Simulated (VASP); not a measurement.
# Zn₆Cu₆CO: adsorption on a surface

Zn₆Cu₆CO, slab, 14 atoms in the cell. PBE; PAW potentials Zn, Cu, C, O (PBE set).

Crystal: ZnCu, Pm-3m; Vacuum (Å): 16; k-point spacing in the plane (1/Å): 0.16; Face: (1 1 0); Atomic planes: 3; Dipole correction: yes; Starting cell: bulk cell relaxed first with the same functional; Adsorbate: CO; Site: threefold hollow; Surface cell: 2, 1; Vacuum around the gas molecule (Å): 13.

## Input

INCAR.step1:
```
PREC = Accurate
ENCUT = 725
EDIFF = 1E-6
ISMEAR = 0
SIGMA = 0.01
LREAL = F
LASPH = T
ALGO = Normal
NELM = 120
LWAVE = F
LCHARG = F
GGA = PE
IBRION = 2
NSW = 40
EDIFFG = -0.01
ISYM = 0
```

INCAR.step2:
```
PREC = Accurate
ENCUT = 725
EDIFF = 1E-6
ISMEAR = 1
SIGMA = 0.05
LREAL = Auto
LASPH = T
ALGO = Normal
NELM = 120
LWAVE = F
LCHARG = F
GGA = PE
KPAR = 4
LVHAR = T
LVACPOTAV = T
LDIPOL = T
IDIPOL = 3
DIPOL = 0.5 0.5 0.5
AMIN = 0.01
```

KPOINTS.step1:
```
Automatic mesh
0
Gamma
  1 1 1
  0 0 0
```

KPOINTS.step2:
```
Automatic mesh
0
Gamma
  7 10 1
  0 0 0
```

POSCAR.step1:
```
CO
1.0
   14.1400000000      0.0000000000      0.0000000000
    0.0000000000     14.4400000000      0.0000000000
    0.0000000000      0.0000000000     14.7400000000
C O
1 1
Direct
    0.5000000000      0.5000000000      0.4613297151
    0.5000000000      0.5000000000      0.5386702849
```

POSCAR.step2:
```
ZnCu
1.0
    5.9275091448      0.0000000000      0.0000000000
    0.0000000000      4.1913819119      0.0000000000
    0.0000000000      0.0000000000     20.1913819135
Zn Cu
6 6
Direct
    0.2500000000      0.7500000000      0.3962086416
    0.7500000000      0.7500000000      0.3962086416
    0.2500000000      0.2500000000      0.5000000000
    0.7500000000      0.2500000000      0.5000000000
    0.2500000000      0.7500000000      0.6037913584
    0.7500000000      0.7500000000      0.6037913584
    0.0000000000      0.2500000000      0.3962086416
    0.5000000000      0.2500000000      0.3962086416
    0.0000000000      0.7500000000      0.5000000000
    0.5000000000      0.7500000000      0.5000000000
    0.0000000000      0.2500000000      0.6037913584
    0.5000000000      0.2500000000      0.6037913584
```

POSCAR.step3:
```
Zn6Cu6CO
1.0
    5.9275091448      0.0000000000      0.0000000000
    0.0000000000      4.1913819119      0.0000000000
    0.0000000000      0.0000000000     22.8278707398
Zn Cu C O
6 6 1 1
Direct
    0.2500000000      0.7500000000      0.3504488041
    0.7500000000      0.7500000000      0.3504488041
    0.2500000000      0.2500000000      0.4422528527
    0.7500000000      0.2500000000      0.4422528527
    0.2500000000      0.7500000000      0.5340569014
    0.7500000000      0.7500000000      0.5340569014
    0.0000000000      0.2500000000      0.3504488041
    0.5000000000      0.2500000000      0.3504488041
    0.0000000000      0.7500000000      0.4422528527
    0.5000000000      0.7500000000      0.4422528527
    0.0000000000      0.2500000000      0.5340569014
    0.5000000000      0.2500000000      0.5340569014
    0.2500000000      0.3750000000      0.5982980584
    0.2500000000      0.3750000000      0.6495511959
```

Commands (each step's output is kept before the next begins):
```
cat potpaw_PBE.64/C/POTCAR potpaw_PBE.64/O/POTCAR > POTCAR
cp INCAR.step1 INCAR
cp KPOINTS.step1 KPOINTS
cp POSCAR.step1 POSCAR
mpirun -np 4 vasp_gam > vasp.out
cat potpaw_PBE.64/Zn/POTCAR potpaw_PBE.64/Cu/POTCAR > POTCAR
rm WAVECAR CHG
cp INCAR.step2 INCAR
cp KPOINTS.step2 KPOINTS
cp POSCAR.step2 POSCAR
mpirun -np 4 vasp_std > vasp.out
cat potpaw_PBE.64/Zn/POTCAR potpaw_PBE.64/Cu/POTCAR potpaw_PBE.64/C/POTCAR potpaw_PBE.64/O/POTCAR > POTCAR
rm WAVECAR CHG
cp POSCAR.step3 POSCAR
mpirun -np 4 vasp_std > vasp.out
```

## Result

- Adsorption energy (eV per adsorbate): -0.39
- Height over the top plane (Å): 1.47
- Shortest bond to the surface (Å): 2.15
- Moved sideways (Å): 0.00
- Change of the work function (eV): 0.60

The work function changes by +0.60 eV.

Limits: CO on the (110) face, one per 2×1 surface cell, energies counted from the clean slab and a CO molecule; the atoms keep their starting positions, so the number serves for convergence, not as the relaxed result.

VASP 6.6.1 took 1786 s on 4 cores (Intel Xeon 6975P-C (Granite Rapids)), a shared host.
